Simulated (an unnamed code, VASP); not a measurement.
# Cross-check of Ni (Nickel) between VASP and the unnamed code, part 2 of 2

Aim: how closely do two programs agree when they are given the same cell, functional and k mesh?

VASP 6.6.1 and the unnamed code.

So far: The structure; VASP: relaxation of cell and atoms, PBE.

## (3) the unnamed code: relaxation of cell and atoms, PBE

Level of this step: the unnamed code beside VASP: Kohn-Sham DFT, plane waves, PBE (unnamed code).

The unnamed code runs on its default PAW (the set named soft_2) files.

The same cell, functional, mesh and smearing now go to the unnamed code, which takes its cutoff from its data sets.

File input.yaml:

```yaml
crystal:
  lattice:
    - [0.0, 1.761935, 1.761935]
    - [1.761935, 0.0, 1.761935]
    - [1.761935, 1.761935, 0.0]
  atoms:
    - { symbol: Ni, position: [0.0, 0.0, 0.0], spin: 0.58 }
hamiltonian:
  xc: pbe
  pseudopotentials: { kind: paw }
magnetization:
  spin_polarized: true
kpoints:
  mp_grid: { grid: [11, 11, 11] }
scf:
  occupations: { method: fermi_dirac, width: 0.05 }
relax:
  f_tol: 0.01
  max_steps: 60
  cell: { stress_tol: 0.05 }
output:
  forces: true
  stress: true
  write_density: true
  write_potential: true
  elf: true
  volumetric_format: npy
```

The run is started by

```bash
dft run input.yaml --threads 4 --pin off --max-ram 9216MiB --backend cpu --events-out ev --progress --plain --runs-dir out
```

Numbers of over 12 decimals in the logs are rounded to 6 here.

What it wrote:

```text
Engine: dft, aarch64-unknown-linux-gnu
Pseudopotentials: kind: paw
Pseudopotential: Ni, paw, valence charge 18, recommended cutoff 420 eV (normal), Ni.paw
Functional definition: PBE
  parameter kappa = 0.804
  parameter beta = 0.066725
  exchange = pbe_x(kappa = kappa, mu = beta*pi^2/3)
  correlation = pbe_c(beta = beta)
Crystal: 1 atoms, lattice volume = 10.940 Å³
Basis set: ecut = 420 eV, 181 PW (Γ), exchange–correlation on 36×36×36 points (8 copies of the dense FFT grid, shifted against one another)
Bands: 14, of which v1, the nominal top of the filled ones, is band 9 counted from 1 (8 counted from 0)
Symmetry: 48 space group operations
Space group: Fm-3m (ITA 225), of the structure as read, at distance tolerance 2.2e-5 Å
Magnetic group: BNS 225.116 (UNI 1618), of the structure as read, at distance tolerance 2.2e-5 Å
k-points: 56 of 1331
Non-local potential: Ni, projectors of the file, l = 0: 3, l = 1: 2, l = 2: 3, l = 3: 1
PAW form: soft (Blöchl's): semilocal exchange-correlation on the pseudo side does not see the compensation charge
PAW one-centre angular grid: Ni, 590 points (default); XC on 64 Gauss nodes
Initial density: superposition of atomic densities (chi_scale 0.1, normalization cell)
Starting moments: Σ|m| = 0.58 μB on 1 of 1 site
Initial wavefunctions: pseudopotential atomic-orbital guess
Functional: x = pbe(κ = 0.804, μ = 0.219515), c = pbe(β = 0.066725)
SCF iter   1: F=—  HF=-5838.969776 eV  |F-HF|=—  |Δ(HF+E_count)|=         —  Δρ=7.47e-2 (↑2.39e-2 ↓7.47e-2)  dr2=6.38e-1  dr2_m=6.73e-2  M=0.631 μB ∫|m|=0.674 μB  β_m=0.30  ethr=3.10e-3  ⟨swp⟩=5.7  Hψ=8201  notcnv=0
Mixer restart at iter 1: flushing history
preconditioner: auto → none  [metal: Δε(μ)=0.006 eV  Ē_g=15.804 eV  σ=0.050 eV  W_gap=0.03  n_scr=0 (ndim 8)  ℏωp=35.5 eV  f_vac=0.000  D(μ)=1.52/eV (n_scr^D=14)]
SCF iter   2: F=—  HF=-5838.861796 eV  |F-HF|=—  |Δ(HF+E_count)|=   1.08e-1  Δρ=5.43e-2 (↑5.43e-2 ↓2.25e-2)  dr2=2.90e-1  dr2_m=3.12e-2  M=0.610 μB ∫|m|=0.666 μB  β_m=0.25  ethr=3.10e-3  ⟨swp⟩=2.5  Hψ=3261  notcnv=0  defer=38
SCF iter   3: F=—  HF=-5839.060516 eV  |F-HF|=—  |Δ(HF+E_count)|=         —  Δρ=3.52e-2 (↑3.52e-2 ↓1.60e-2)  dr2=2.61e-2  dr2_m=5.77e-2  M=0.657 μB ∫|m|=0.724 μB  β_m=0.25  ethr=1.61e-3  ⟨swp⟩=2.4  Hψ=2678  notcnv=0  defer=38
Mixer restart at iter 3: flushing history
SCF iter   4: F=—  HF=-5839.281284 eV  |F-HF|=—  |Δ(HF+E_count)|=   2.21e-1  Δρ=2.47e-2 (↑2.47e-2 ↓1.02e-2)  dr2=1.72e-2  dr2_m=2.58e-2  M=0.640 μB ∫|m|=0.713 μB  β_m=0.55  ethr=1.45e-4  ⟨swp⟩=2.5  Hψ=2710  notcnv=0  defer=38
SCF iter   5: F=—  HF=-5839.689180 eV  |F-HF|=—  |Δ(HF+E_count)|=   4.08e-1  Δρ=8.28e-3 (↑5.29e-3 ↓8.28e-3)  dr2=1.27e-2  dr2_m=4.89e-4  M=0.593 μB ∫|m|=0.684 μB  β_m=0.78  ethr=9.57e-5  ⟨swp⟩=2.5  Hψ=3270  notcnv=0  defer=38
SCF iter   6: F=—  HF=-5839.723442 eV  |F-HF|=—  |Δ(HF+E_count)|=   3.43e-2  Δρ=5.05e-3 (↑5.05e-3 ↓3.71e-3)  dr2=3.46e-3  dr2_m=9.70e-5  M=0.590 μB ∫|m|=0.685 μB  β_m=0.71  ethr=7.06e-5  ⟨swp⟩=2.6  Hψ=3440  notcnv=0  defer=41
SCF iter   7: F=—  HF=-5839.728015 eV  |F-HF|=—  |Δ(HF+E_count)|=   4.57e-3  Δρ=1.98e-3 (↑7.07e-4 ↓1.98e-3)  dr2=4.47e-4  dr2_m=4.37e-5  M=0.582 μB ∫|m|=0.678 μB  β_m=0.54  ethr=1.92e-5  ⟨swp⟩=2.8  Hψ=2766  notcnv=0  defer=41
SCF iter   8: F=—  HF=-5839.727872 eV  |F-HF|=—  |Δ(HF+E_count)|=   1.43e-4  Δρ=8.13e-4 (↑2.90e-4 ↓8.13e-4)  dr2=7.59e-5  dr2_m=7.85e-6  M=0.582 μB ∫|m|=0.678 μB  β_m=0.77  ethr=2.48e-6  ⟨swp⟩=1.0  Hψ=1568  notcnv=0  defer=41
SCF iter   9: F=—  HF=-5839.727943 eV  |F-HF|=—  |Δ(HF+E_count)|=   7.11e-5  Δρ=7.74e-5 (↑7.74e-5 ↓1.65e-5)  dr2=2.76e-7  dr2_m=1.92e-7  M=0.582 μB ∫|m|=0.678 μB  β_m=0.71  ethr=4.22e-7  ⟨swp⟩=2.1  Hψ=2065  notcnv=0  defer=41
SCF iter  10: F=—  HF=-5839.727943 eV  |F-HF|=—  |Δ(HF+E_count)|=   1.95e-7  Δρ=1.51e-5 (↑8.60e-6 ↓1.51e-5)  dr2=3.95e-8  dr2_m=1.52e-9  M=0.582 μB ∫|m|=0.678 μB  β_m=0.86  ethr=1.53e-9  ⟨swp⟩=2.3  Hψ=2402  notcnv=0  defer=41
SCF iter  11: F=-5839.727943 eV  HF=-5839.727943 eV  |F-HF|=6.28e-9  |Δ(HF+E_count)|=   6.84e-8  Δρ=7.79e-6 (↑3.25e-6 ↓7.79e-6)  dr2=7.19e-9  dr2_m=5.32e-10  M=0.582 μB ∫|m|=0.678 μB  ethr=2.20e-10  ⟨swp⟩=5.2  Hψ=7820  notcnv=0
SCF 1 converged in 11 iterations: F = -5839.727943 eV  dr2 = 7.19e-9
  greatest PAW one-centre occupation: 1.001 electrons in one spin orbital (limit 2), on the Ni atom at site 0 (counted from 0), in its partial waves of l = 1
relax step   1: F+E_penalty+E_count = -5839.72794339 eV  Δ(F+E_penalty+E_count) = +0.000e0 eV  max|allowed force component| = 0.000e0 eV/Å  Δτ_max = 0.0000 Å  P = -1.224 GPa  Ω = 10.940 Å³  (11 SCF iters, dr2 threshold 1.00e-7 eV, accepted)
[...]
relax step   2: F+E_penalty+E_count = -5839.72815080 eV  Δ(F+E_penalty+E_count) = -2.074e-4 eV  max|allowed force component| = 0.000e0 eV/Å  Δτ_max = 0.0000 Å  P = -0.619 GPa  Ω = 10.906 Å³  energy of the carried Pulay correction = +1.228e-5 eV  (7 SCF iters, dr2 threshold 1.00e-7 eV, accepted)
[...]
relax step   3: F+E_penalty+E_count = -5839.72822950 eV  Δ(F+E_penalty+E_count) = -7.869e-5 eV  max|allowed force component| = 0.000e0 eV/Å  Δτ_max = 0.0000 Å  P = +0.007 GPa  Ω = 10.871 Å³  energy of the carried Pulay correction = +2.478e-5 eV  (7 SCF iters, dr2 threshold 1.00e-7 eV, accepted)
[...]
relax step   4: F+E_penalty+E_count = -5839.72820590 eV  Δ(F+E_penalty+E_count) = +2.359e-5 eV  max|allowed force component| = 0.000e0 eV/Å  Δτ_max = 0.0000 Å  P = +0.009 GPa  Ω = 10.871 Å³  stress off target by 8.72e-3 GPa  SCF on the basis re-selected at this cell (its energy is not comparable with the rows above)  (7 SCF iters)
basis re-selected at this cell: Δ(F+E_penalty+E_count) = +2.359e-5 eV, ΔP = +0.002 GPa vs the last step (what re-selecting the basis moved, of the pressure what is left beyond the Pulay correction that the steps carried, after the strain that the cell walked since its last selection, with what the two solves' SCF thresholds leave and, on support functions, any second-order correction that the steps lacked; it is no measure of the basis error at this ecutwfc). This SCF's stress stands 8.72e-3 GPa from its target on what of the cell is left free (relax.cell.stress_tol is 5.00e-2 GPa) and its largest allowed force component is 0.00e0 eV/Å (relax.f_tol is 1.00e-2 eV/Å): [rest of the remark cut]
SCF converged after 7 iterations
Magnetization: 0.5810 μB (9.2905 up, 8.7095 down)
Absolute magnetization: 0.6770 μB (∫|ρ↑−ρ↓|, with the PAW one-centre terms)
Spin contamination: 0.0062 ħ² per cell (⟨S²⟩ above its minimum at these occupations)
Per-site moments (μB) at R_I (Å): [(0.621068, 1.025708)]
Free energy (F): -5839.728206 eV
Harris-Foulkes:  -5839.728206 eV  (|F-HF|=0.00e0)
Internal energy: -5839.714092 eV  (E = F + TS)
E sigma→0 (E₀):  -5839.721149 eV
Entropy (-TS):   -0.014114 eV (-14.114 meV/atom)
Fermi energy:    18.195976 eV
--- Per-component energies (eV) ---
  E_band       = -283.911506
  E_kinetic    = 282.161804
  E_local      = -3435.896349  (includes V_loc(G=0)·N_el)
  E_nonlocal   = 635.568009
  E_hartree    = 1434.356520
  E_xc         = -84.807988
  E_vxc        = -109.360542  (∫ρ·V_xc dr)
  E_paw        = -1629.663062  (= ΣΔE_a)
  E_vpaw       = -525.098082  (= ΣTr[D̂ρ^β])
  E_aug_tail   = 0.000579  (compensation charges beyond the density's cutoff)
  E_ewald      = -3041.433606
  E_smearing   = -0.014114  (= −TS)
  E_closure    = 0.000000  (closes the sum)
  Σ components = -5839.728206   (vs F -5839.728206, Δ=0.00e0)
--- Forces (eV/Å), atoms counted from 1 ---
  atom   1  Ni     0.00000000     0.00000000     0.00000000
  max |Σ_I F_I| component: 1.85e-32 eV/Å
--- Stress (GPa, compression-positive) ---
        0.008720      -0.000000       0.000000
        0.000000       0.008720       0.000000
       -0.000000      -0.000000       0.008720
  P = ⅓ Tr σ = 0.0087 GPa (0.087 kbar)
--- Band table (eV; the first three rows and the last of 112) ---
  k-point 0 ↑: bands = [... 5 lower, 15.7690, 15.7690, 15.7690, 16.9552, 16.9552, 41.7007, 45.6795, 45.6795, ... 1 higher]
  k-point 1 ↑: bands = [... 5 lower, 15.6873, 15.8388, 15.8388, 16.9273, 16.9273, 40.3453, 43.1620, 44.9561, ... 1 higher]
  k-point 2 ↑: bands = [... 5 lower, 15.5082, 15.9717, 15.9717, 16.9165, 16.9165, 35.9822, 42.3638, 43.9925, ... 1 higher]
  k-point 55 ↓: bands = [... 5 lower, 15.4409, 15.8984, 17.4330, 18.5159, 25.5314, 25.5717, 28.5662, 30.4821, ... 1 higher]
--- Relaxed structure (3 steps of the walk, 3 accepted, 1 SCFs on fresh bases) ---
  F+E_penalty+E_count = -5839.72820590 eV   max|allowed force component| = 0.000e0 eV/Å   (the final SCF, on the basis selected at the relaxed cell)
  cell:  # Å, volume = 10.8714 Å³
    - [0, 1.758267, 1.758267]
    - [1.758267, 0, 1.758267]
    - [1.758267, 1.758267, 0]
  atoms:
    - { symbol: Ni, position: [0.0, 0.0, 0.0] }
```

It took 2.3 s on 4 threads of Arm Neoverse V1, shared host; peak memory 0.28 GiB.

## (4) Differences

Known differences besides the PAW data sets themselves: both relaxations stop at a tolerance, which leaves soft axes loose, and VASP keeps its plane-wave basis; the data sets hold 18 valence electrons in the unnamed code (default PAW (the set named soft_2) files) and 10 in VASP; the cutoff is 420 eV in the unnamed code and 520 eV in VASP; the unnamed code adds a Pulay correction to the stress that steers its cell, VASP none; site moments are counted in spheres of each program's own size. Total energies have different zeros and are not compared.

Compared:

```tsv
quantity	unnamed code	VASP	difference
volume (Å³)	10.87	10.87	+0.03 %
edge a after relaxation, in the typed setting (Å)	2.487	2.486	+0.01 %
total moment (μB)	0.58	0.58	0.00
moment on Ni1 (μB)	0.62	0.59	+0.03
```

The walks stopped with 0.01 GPa left in the unnamed code and 0.03 GPa in VASP; each walk ends within a tolerance, so the volume difference is uncertain by about these residues over the bulk modulus, most in soft cells.

## (5) What came out

```
difference in volume (relaxation of cell and atoms, PBE) : 0.030 %
```

In words: The difference in volume is 0.030 % (relaxation of cell and atoms, PBE), within the 1.2 % picked in this series as the mark of a large difference, as far as the stopping tolerances let one tell. How closely two codes agree says nothing of how well the functional describes the real material.

[Lines on the potential files, build, host, timing and source positions are cut from VASP's logs without a mark.]

[Logs are printed without paths, hosts, clocks, repeated set-up lines and the standing remarks that a program may print on its own settings, such as how far it seeks lower states.]

[Hosts, paths, dates, database ids (printed as entryN), source tags and the programs' standing remarks are cut or masked in the printed files.]
